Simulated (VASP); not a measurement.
# HfOs (Pm-3m) in VASP: a series of runs

HfOs is run at these levels: r2SCAN; tasks: single point.

All numbers are computed with VASP 6.6.1; they aren't measurements. Logs are shortened: lines on timing, memory, paths and dates and some standing lists are left out, and cuts for length are marked.

### Step 1. The cell of the first run

It takes space group Pm-3m (No. 221, cubic). Conventional cell: a = 3.244 Å, b = 3.244 Å, c = 3.244 Å, α = 90.00°, β = 90.00°, γ = 90.00°. Hf (site symmetry m-3m) has 8 Os at 2.81 Å and 6 Hf at 3.24 Å within 3.7 Å. Os (site symmetry m-3m) has 8 Hf at 2.81 Å and 6 Os at 3.24 Å within 3.7 Å.

### Step 2. Single point, r2SCAN

The input, POSCAR:

```
HfOs
1.0
    3.2439045973      0.0000000000      0.0000000000
    0.0000000000      3.2439045973      0.0000000000
    0.0000000000      0.0000000000      3.2439045973
Hf Os
1 1
Direct
    0.0000000000      0.0000000000      0.0000000000
    0.5000000000      0.5000000000      0.5000000000
```

The input, INCAR.step1:

```
PREC     = Accurate       # precision mode
ENCUT    = 520            # plane-wave cutoff, eV
ISMEAR   = -1             # smearing method
SIGMA    = 0.1            # smearing width, eV
LREAL    = F              # projectors in reciprocal space
LASPH    = T              # aspherical terms in the spheres
NELM     = 100            # most SCF steps
NBANDS   = 16             # bands
GGA      = PE             # functional
ALGO     = Normal         # electronic algorithm
EDIFF    = 1E-4           # SCF threshold, eV
LWAVE    = T              # write WAVECAR
LCHARG   = F              # write CHGCAR
```

The input, INCAR.step2:

```
PREC     = Accurate       # precision mode
ENCUT    = 520            # plane-wave cutoff, eV
EDIFF    = 1E-6           # SCF threshold, eV
ISMEAR   = -1             # smearing method
SIGMA    = 0.1            # smearing width, eV
LREAL    = F              # projectors in reciprocal space
LASPH    = T              # aspherical terms in the spheres
NELM     = 100            # most SCF steps
ALGO     = Normal         # electronic algorithm
ISIF     = 2              # what is computed and relaxed
LWAVE    = F              # write WAVECAR
LCHARG   = T              # write CHGCAR
METAGGA  = R2SCAN         # meta-GGA
LMIXTAU  = T            
LELF     = T              # ELF
LVHAR    = T            
NBANDS   = 16             # bands
ISTART   = 1
```

The input, KPOINTS:

```
regular mesh
0
Gamma
  10 10 10
```

Potentials or basis: VASP PAW PBE potentials, release 64 (Hf_pv, Os).

Run with:

```console
$ cat potpaw_PBE.64/Hf_pv/POTCAR potpaw_PBE.64/Os/POTCAR > POTCAR
$ cp INCAR.step1 INCAR
$ mpirun -np 1 vasp_std > vasp.out
$ cp INCAR.step2 INCAR
$ mpirun -np 1 vasp_std > vasp.out
```

OUTCAR:

```text
PREC = Accurate
   ENCUT = 520
   EDIFF = 1E-6
   ISMEAR = -1
   LREAL = F
   LASPH = T
   NELM = 100
   ISIF = 2
   METAGGA = R2SCAN
   ISTART = 1

 ion  position               nearest neighbor table
   1  0.000  0.000  0.000-   2 2.81   2 2.81   2 2.81   2 2.81   2 2.81   2 2.81   2 2.81   2 2.81

   2  0.500  0.500  0.500-   1 2.81   1 2.81   1 2.81   1 2.81   1 2.81   1 2.81   1 2.81   1 2.81

  LATTYP: Found a simple cubic cell.
 ALAT       =     3.2439045973

  Lattice vectors:

 A1 = (   3.2439045973,   0.0000000000,   0.0000000000)
 A2 = (   0.0000000000,   3.2439045973,   0.0000000000)
 A3 = (   0.0000000000,   0.0000000000,   3.2439045973)

Analysis of symmetry for initial positions (statically):
=====================================================================
 Subroutine PRICEL returns:
 Original cell was already a primitive cell.

 Routine SETGRP: Setting up the symmetry group for a
 simple cubic supercell.

 Subroutine GETGRP returns: Found 48 space group operations
 (whereof 48 operations were pure point group operations)
 out of a pool of 48 trial point group operations.

The static configuration has the point symmetry O_h .

Analysis of symmetry for dynamics (positions and initial velocities):
=====================================================================
 Subroutine PRICEL returns:
 Original cell was already a primitive cell.

 Routine SETGRP: Setting up the symmetry group for a
 simple cubic supercell.

 Subroutine GETGRP returns: Found 48 space group operations
 (whereof 48 operations were pure point group operations)
 out of a pool of 48 trial point group operations.

The dynamic configuration has the point symmetry O_h .

 Subroutine INISYM returns: Found 48 space group operations
 (whereof 48 operations are pure point group operations),
 and found     1 'primitive' translations

----------------------------------------------------------------------------------------

                                     Primitive cell

  volume of cell :      34.1353

  direct lattice vectors                    reciprocal lattice vectors
     3.243904597  0.000000000  0.000000000     0.308270472  0.000000000  0.000000000
     0.000000000  3.243904597  0.000000000     0.000000000  0.308270472  0.000000000
     0.000000000  0.000000000  3.243904597     0.000000000  0.000000000  0.308270472

  length of vectors
     3.243904597  3.243904597  3.243904597     0.308270472  0.308270472  0.308270472

  position of ions in fractional coordinates (direct lattice)
     0.000000000  0.000000000  0.000000000
     0.500000000  0.500000000  0.500000000

  ion indices of the primitive-cell ions
   primitive index   ion index
                 1           1
                 2           2

----------------------------------------------------------------------------------------

 KPOINTS: regular mesh

Automatic generation of k-mesh.
 Grid dimensions read from file:
 generate k-points for:   10   10   10

 Generating k-lattice:

  Cartesian coordinates                     Fractional coordinates (reciprocal lattice)
     0.030827047  0.000000000  0.000000000     0.100000000  0.000000000  0.000000000
     0.000000000  0.030827047  0.000000000     0.000000000  0.100000000  0.000000000
     0.000000000  0.000000000  0.030827047     0.000000000  0.000000000  0.100000000

  Length of vectors
     0.030827047  0.030827047  0.030827047

  Shift w.r.t. Gamma in fractional coordinates (k-lattice)
     0.000000000  0.000000000  0.000000000

 Subroutine IBZKPT returns following result:
 ===========================================

 Found     56 irreducible k-points:

 Following reciprocal coordinates:
            Coordinates               Weight
  0.000000  0.000000  0.000000      1.000000
  0.100000  0.000000  0.000000      6.000000
  0.200000  0.000000  0.000000      6.000000
  0.300000  0.000000  0.000000      6.000000
  0.400000  0.000000  0.000000      6.000000
  0.500000  0.000000  0.000000      3.000000
[... 16 lines left out ...]
  0.200000  0.100000  0.100000     24.000000
  0.300000  0.100000  0.100000     24.000000
 [... further k-points ...]
   k-points           NKPTS =     56   k-points in BZ     NKDIM =     56   number of bands    NBANDS=     16
   number of dos      NEDOS =    301   number of ions     NIONS =      2
   total plane-waves  NPLWV =  13824
   dimension x,y,z NGX =    24 NGY =   24 NGZ =   24
   dimension x,y,z NGXF=    48 NGYF=   48 NGZF=   48
   ions per type =               1   1
   NGX,Y,Z   is equivalent  to a cutoff of  12.30, 12.30, 12.30 a.u.
   NGXF,Y,Z  is equivalent  to a cutoff of  24.60, 24.60, 24.60 a.u.
 SYSTEM =  unknown system
   PREC   = accura    normal or accurate (medium, high low for compatibility)
   ISTART =      1    job   : 0-new  1-cont  2-samecut
   ICHARG =      0    charge: 1-file 2-atom 10-const
   ISPIN  =      1    spin polarized calculation?
   LNONCOLLINEAR =      F non collinear calculations
   LSORBIT =      F    spin-orbit coupling
   LASPH  =      T    aspherical Exc in radial PAW
   ENCUT  =  520.0 eV  38.22 Ry    6.18 a.u.   6.03  6.03  6.03*2*pi/ulx,y,z
   NELM   =    100;   NELMIN=  2; NELMDL=  0     # of ELM steps
   EDIFF  = 0.1E-05   stopping-criterion for ELM
   LREAL  =      F    real-space projection
   EDIFFG = 0.1E-04   stopping-criterion for IOM
   NSW    =      0    number of steps for IOM
   IBRION =     -1    ionic relax: 0-MD 1-quasi-New 2-CG
   NFREE  =      0    steps in history (QN), initial steepest desc. (CG)
   ISIF   =      2    stress and relaxation
   ISYM   =      2    0-nonsym 1-usesym 2-fastsym
   POTIM  = 0.5000    time-step for ionic-motion
   TEBEG  =    0.0;   TEEND  =   0.0 temperature during run
   PSTRESS=    0.0 pullay stress
   NELECT =      18.0000    total number of electrons
   NUPDOWN=      -1.0000    fix difference up-down
   EMIN   =  10.00;   EMAX   =-10.00  energy-range for DOS
   EFERMI =   0.00;   METHOD = LEGACY
   ISMEAR =    -1;   SIGMA  =   0.10  broadening in eV -4-tet -1-fermi 0-gaus
   EFERMI_NEDOS =   21; number of points for ismear=-14 and -15
   IALGO  =     38    algorithm
   IMIX   =      4    mixing-type and parameters
     AMIX     =   0.40;   BMIX     =  1.00
     AMIX_MAG =   1.60;   BMIX_MAG =  1.00
  volume/ion in A,a.u.               =      17.07       115.18
  Fermi-wavevector in a.u.,A,eV,Ry     =   1.322607  2.499365 23.800537  1.749290
  Thomas-Fermi vector in A             =   2.452276
   LORBIT       =      0    0 simple, 1 ext, 2 COOP (PROOUT), +10 PAW based schemes
   METAGGA = R2SCAN    functional components
   LHFCALC =     F    Hartree Fock is set to
   AEXX    =    0.0000 exact exchange contribution
   IVDW    =     0    specifies the selected vdW correction
   LEPSILON=     F    determine dielectric tensor
   LRPA    =     F    only Hartree local field effects (RPA)
 non-spin polarized calculation
  energy-cutoff  :      520.00
  volume of cell :       34.14
 maximum number of plane-waves:       938
   NGX = 13   NGY = 13   NGZ = 13

 number of electron      18.0000003 magnetization

 Free energy of the ion-electron system (eV)
  ---------------------------------------------------
  ext. energy  EPLUGINS =         0.00000000
  ---------------------------------------------------
  free energy    TOTEN  =       -99.82989226 eV

  energy without entropy =      -99.82011392  energy(sigma->0) =      -99.82500309

 E-fermi :   7.0053     XC(G=0): -13.8143

 val. band max:        6.8544994430   @ k =   0.5000   0.4000   0.1000
 cond. band min:       7.0663789474   @ k =   0.4000   0.1000   0.0000
 fundamental gap:      0.2118795044
 Fermi energy:         7.0053310861

 k-point     1 :       0.0000    0.0000    0.0000
  band No.  band energies     occupation
      1     -24.6076      2.00000
      2     -24.6076      2.00000
      3     -24.6076      2.00000
      4      -2.4947      2.00000
      5       1.4974      2.00000
      6       1.4974      2.00000
[... 8 lines left out ...]
     15      15.2552      0.00000
     16      15.2552      0.00000

 k-point     2 :       0.1000    0.0000    0.0000
  band No.  band energies     occupation
      1     -24.6476      2.00000
      2     -24.6061      2.00000
      3     -24.6061      2.00000
      4      -2.2579      2.00000
      5       1.6087      2.00000
      6       1.6676      2.00000
[... 8 lines left out ...]
     15      14.5030      0.00000
     16      16.6249      0.00000

 k-point     3 :       0.2000    0.0000    0.0000
  band No.  band energies     occupation
      1     -24.7509      2.00000
      2     -24.6020      2.00000
      3     -24.6020      2.00000
      4      -1.5774      2.00000
      5       1.9334      2.00000
      6       2.1061      2.00000
[... 8 lines left out ...]
     15      13.1632      0.00000
     16      18.8514      0.00000

 k-point     4 :       0.3000    0.0000    0.0000
  band No.  band energies     occupation
      1     -24.8759      2.00000
      2     -24.5970      2.00000
      3     -24.5970      2.00000
      4      -0.5429      2.00000
      5       2.4351      2.00000
      6       2.5751      2.00000
[... 8 lines left out ...]
     15      12.6654      0.00000
     16      18.8856      0.00000
[... 324 lines left out ...]
 k-point    22 :       0.1000    0.1000    0.1000
  band No.  band energies     occupation
      1     -24.6536      2.00000
      2     -24.6378      2.00000
      3     -24.6378      2.00000
      4      -1.8076      2.00000
      5       1.9125      2.00000
      6       1.9125      2.00000
[... 8 lines left out ...]
     15      16.5456      0.00000
     16      16.5456      0.00000

 k-point    23 :       0.2000    0.1000    0.1000
  band No.  band energies     occupation
      1     -24.7445      2.00000
      2     -24.6385      2.00000
      3     -24.6338      2.00000
      4      -1.1746      2.00000
      5       2.1966      2.00000
      6       2.3557      2.00000
[... 8 lines left out ...]
     15      15.1625      0.00000
     16      17.7857      0.00000

 k-point    24 :       0.3000    0.1000    0.1000
  band No.  band energies     occupation
      1     -24.8649      2.00000
      2     -24.6289      2.00000
      3     -24.6288      2.00000
      4      -0.2295      2.00000
      5       2.6260      2.00000
      6       2.7821      2.00000
[... 8 lines left out ...]
     15      13.9834      0.00000
     16      18.8839      0.00000

 [... further k-points ...]

------------------------ aborting loop because EDIFF is reached ----------------------------------------

  FORCE on cell =-STRESS in cart. coord.  units (eV):
  Direction    XX          YY          ZZ          XY          YZ          ZX
  --------------------------------------------------------------------------------------
  -------------------------------------------------------------------------------------
  Total       -0.2553676     -0.2553676     -0.2553676      0.0000000     -0.0000000      0.0000000
  in kB      -11.9859405    -11.9859405    -11.9859405      0.0000000     -0.0000000      0.0000000
  external PRESSURE =     -11.9859405 kB  Pullay stress =       0.0000000 kB

 VOLUME and BASIS-vectors are now :
 -----------------------------------------------------------------------------
  energy-cutoff  :      520.00
  volume of cell :       34.14
      direct lattice vectors                 reciprocal lattice vectors
     3.243904597  0.000000000  0.000000000     0.308270472  0.000000000  0.000000000
     0.000000000  3.243904597  0.000000000     0.000000000  0.308270472  0.000000000
     0.000000000  0.000000000  3.243904597     0.000000000  0.000000000  0.308270472

 POSITION                                       TOTAL-FORCE (eV/Angst)
 -----------------------------------------------------------------------------------
      0.00000      0.00000      0.00000         0.000000      0.000000      0.000000
      1.62195      1.62195      1.62195         0.000000      0.000000      0.000000
 -----------------------------------------------------------------------------------
    total drift:                                0.000000      0.000000     -0.000000

  FREE ENERGIE OF THE ION-ELECTRON SYSTEM (eV)
  ---------------------------------------------------
  free  energy   TOTEN  =       -99.8298922607 eV

  energy  without entropy=      -99.8201139244  energy(sigma->0) =      -99.82500309
```

Run time: 76 s. Hardware: 1 thread of Intel Xeon 8259CL, shared host; peak memory 0.17 GiB.

Results:

```yaml
Free_energy: -99.8299 eV
Pressure: -1.2 GPa
Band_gap_on_the_k_mesh: zero (bands 9 and 10 overlap by 1.48 eV)
```

Caveat: the PAW data sets were made with another functional, which shifts forces and pressure a little; spin-orbit coupling is left out, which moves the levels of the heavy elements.

### Step 3. Single point, r2SCAN

The input, POSCAR:

```
HfOs
1.0
    3.2439046000      0.0000000000      0.0000000000
    0.0000000000      3.2439046000      0.0000000000
    0.0000000000      0.0000000000      3.2439046000
Hf Os
1 1
Direct
    0.0000000000      0.0000000000      0.0000000000
    0.5000000000      0.5000000000      0.5000000000
```

The input, INCAR.step1:

```
SYSTEM = HfOs
PREC     = Accurate       ! precision mode
ENCUT    = 520            ! plane-wave cutoff, eV
ISMEAR   = -1             ! smearing method
SIGMA    = 0.1            ! smearing width, eV
LREAL    = .FALSE.        ! projectors in reciprocal space
LASPH    = .TRUE.         ! aspherical terms in the spheres
NELM     = 80             ! most SCF steps
NBANDS   = 16             ! bands
GGA      = PE             ! functional
ALGO     = Normal         ! electronic algorithm
EDIFF    = 1E-4           ! SCF threshold, eV
LWAVE    = .TRUE.         ! write WAVECAR
LCHARG   = .FALSE.        ! write CHGCAR
```

The input, INCAR.step2:

```
SYSTEM = HfOs
PREC     = Accurate       ! precision mode
ENCUT    = 520            ! plane-wave cutoff, eV
EDIFF    = 1E-7           ! SCF threshold, eV
ISMEAR   = -1             ! smearing method
SIGMA    = 0.1            ! smearing width, eV
LREAL    = .FALSE.        ! projectors in reciprocal space
LASPH    = .TRUE.         ! aspherical terms in the spheres
NELM     = 80             ! most SCF steps
ALGO     = Normal         ! electronic algorithm
ISIF     = 2              ! what is computed and relaxed
LWAVE    = .FALSE.        ! write WAVECAR
LCHARG   = .FALSE.        ! write CHGCAR
METAGGA  = R2SCAN         ! meta-GGA
LMIXTAU  = .TRUE.       
NBANDS   = 16             ! bands
ISTART   = 1
```

The input, KPOINTS:

```
regular mesh
0
G
  10 10 10
  0 0 0
```

Potentials or basis: VASP PAW PBE potentials, release 64 (Hf_pv, Os).

Run with:

```console
$ cat potpaw_PBE.64/Hf_pv/POTCAR potpaw_PBE.64/Os/POTCAR > POTCAR
$ cp INCAR.step1 INCAR
$ mpirun -np 1 vasp_std > vasp.out
$ cp INCAR.step2 INCAR
$ mpirun -np 1 vasp_std > vasp.out
```

Wall time 77 s (1 thread of Intel Xeon 8259CL, shared host); peak memory 0.17 GiB.

The run converged. Its results:

```yaml
Free_energy: -99.8299 eV
Pressure: -1.2 GPa
Band_gap_on_the_k_mesh: zero (bands 9 and 10 overlap by 1.48 eV)
```

Levels at points of the mesh, in eV from the Fermi level:
```
           k point  band 7  band 8  band 9  band 10  band 11  band 12
(0.00, 0.00, 0.00)   -1.77   -1.77   -1.77     2.74     2.74     6.23
(0.50, 0.00, 0.00)   -2.05   -2.05   -0.89    -0.86     1.16     1.44
(0.50, 0.50, 0.00)   -3.60    0.62    0.62     0.65     0.80     3.44
(0.50, 0.50, 0.50)   -2.20   -2.20   -2.20     0.75     0.75     4.44
```

Caveat: the PAW data sets were made with another functional, which shifts forces and pressure a little; spin-orbit coupling is left out, which moves the levels of the heavy elements.

### Step 4. Single point, r2SCAN

This run uses another cell than the first one, of 17.41 Å³/atom.

The input, POSCAR:

```
HfOs
1.0
    3.2653880400      0.0000000000      0.0000000000
    0.0000000000      3.2653880400      0.0000000000
    0.0000000000      0.0000000000      3.2653880400
Hf Os
1 1
Direct
    0.0000000000      0.0000000000      0.0000000000
    0.5000000000      0.5000000000      0.5000000000
```

The input, INCAR.step1:

```
  ALGO = Normal
  EDIFF = 1E-4
  ENCUT = 520
  GGA = PE
  ISMEAR = -1
  LASPH = T
  LCHARG = F
  LREAL = F
  LWAVE = T
  NBANDS = 16
  NELM = 60
  PREC = Accurate
  SIGMA = 0.1
```

The input, INCAR.step2:

```
  ALGO = Normal
  EDIFF = 1E-6
  ENCUT = 520
  ISIF = 2
  ISMEAR = -1
  ISTART = 1
  LASPH = T
  LCHARG = T
  LELF = T
  LMIXTAU = T
  LREAL = F
  LVHAR = T
  LWAVE = F
  METAGGA = R2SCAN
  NBANDS = 16
  NELM = 60
  PREC = Accurate
  SIGMA = 0.1
```

The input, KPOINTS:

```
k-points
0
Gamma
  10 10 10
```

Run with:

```console
$ cat potpaw_PBE.64/Hf_pv/POTCAR potpaw_PBE.64/Os/POTCAR > POTCAR
$ cp INCAR.step1 INCAR
$ mpirun -np 1 vasp_std > vasp.out
$ cp INCAR.step2 INCAR
$ mpirun -np 1 vasp_std > vasp.out
```

It took 72 s on 1 thread of Intel Xeon 8259CL, shared host; peak memory 0.17 GiB.

Results (log left out):

```
Free energy            : -99.8154 eV
Pressure               : -5.7 GPa
Band gap on the k mesh : zero (bands 9 and 10 overlap by 1.35 eV)
```

Levels at points of the mesh, in eV from the Fermi level:
```
           k point  band 5  band 6  band 7  band 8  band 9  band 10  band 11  band 12  band 13  band 14
(0.00, 0.00, 0.00)   -5.36   -5.36   -1.74   -1.74   -1.74     2.70     2.70     6.09     6.09     6.09
(0.50, 0.00, 0.00)   -4.67   -3.59   -2.01   -2.01   -0.88    -0.79     1.10     1.43     1.43     4.26
(0.50, 0.50, 0.00)   -5.77   -3.51   -3.51    0.56    0.56     0.62     0.77     3.37     6.23     6.35
(0.50, 0.50, 0.50)   -3.51   -3.51   -2.14   -2.14   -2.14     0.72     0.72     4.29     6.45     6.45
```

Caveat: the cell stands under tension; the PAW data sets were made with another functional, which shifts forces and pressure a little; spin-orbit coupling is left out, which moves the levels of the heavy elements.

(Part 1 of 2 ends here.)

The gap in the log of VASP goes by the Fermi energy; the results here count the filled bands.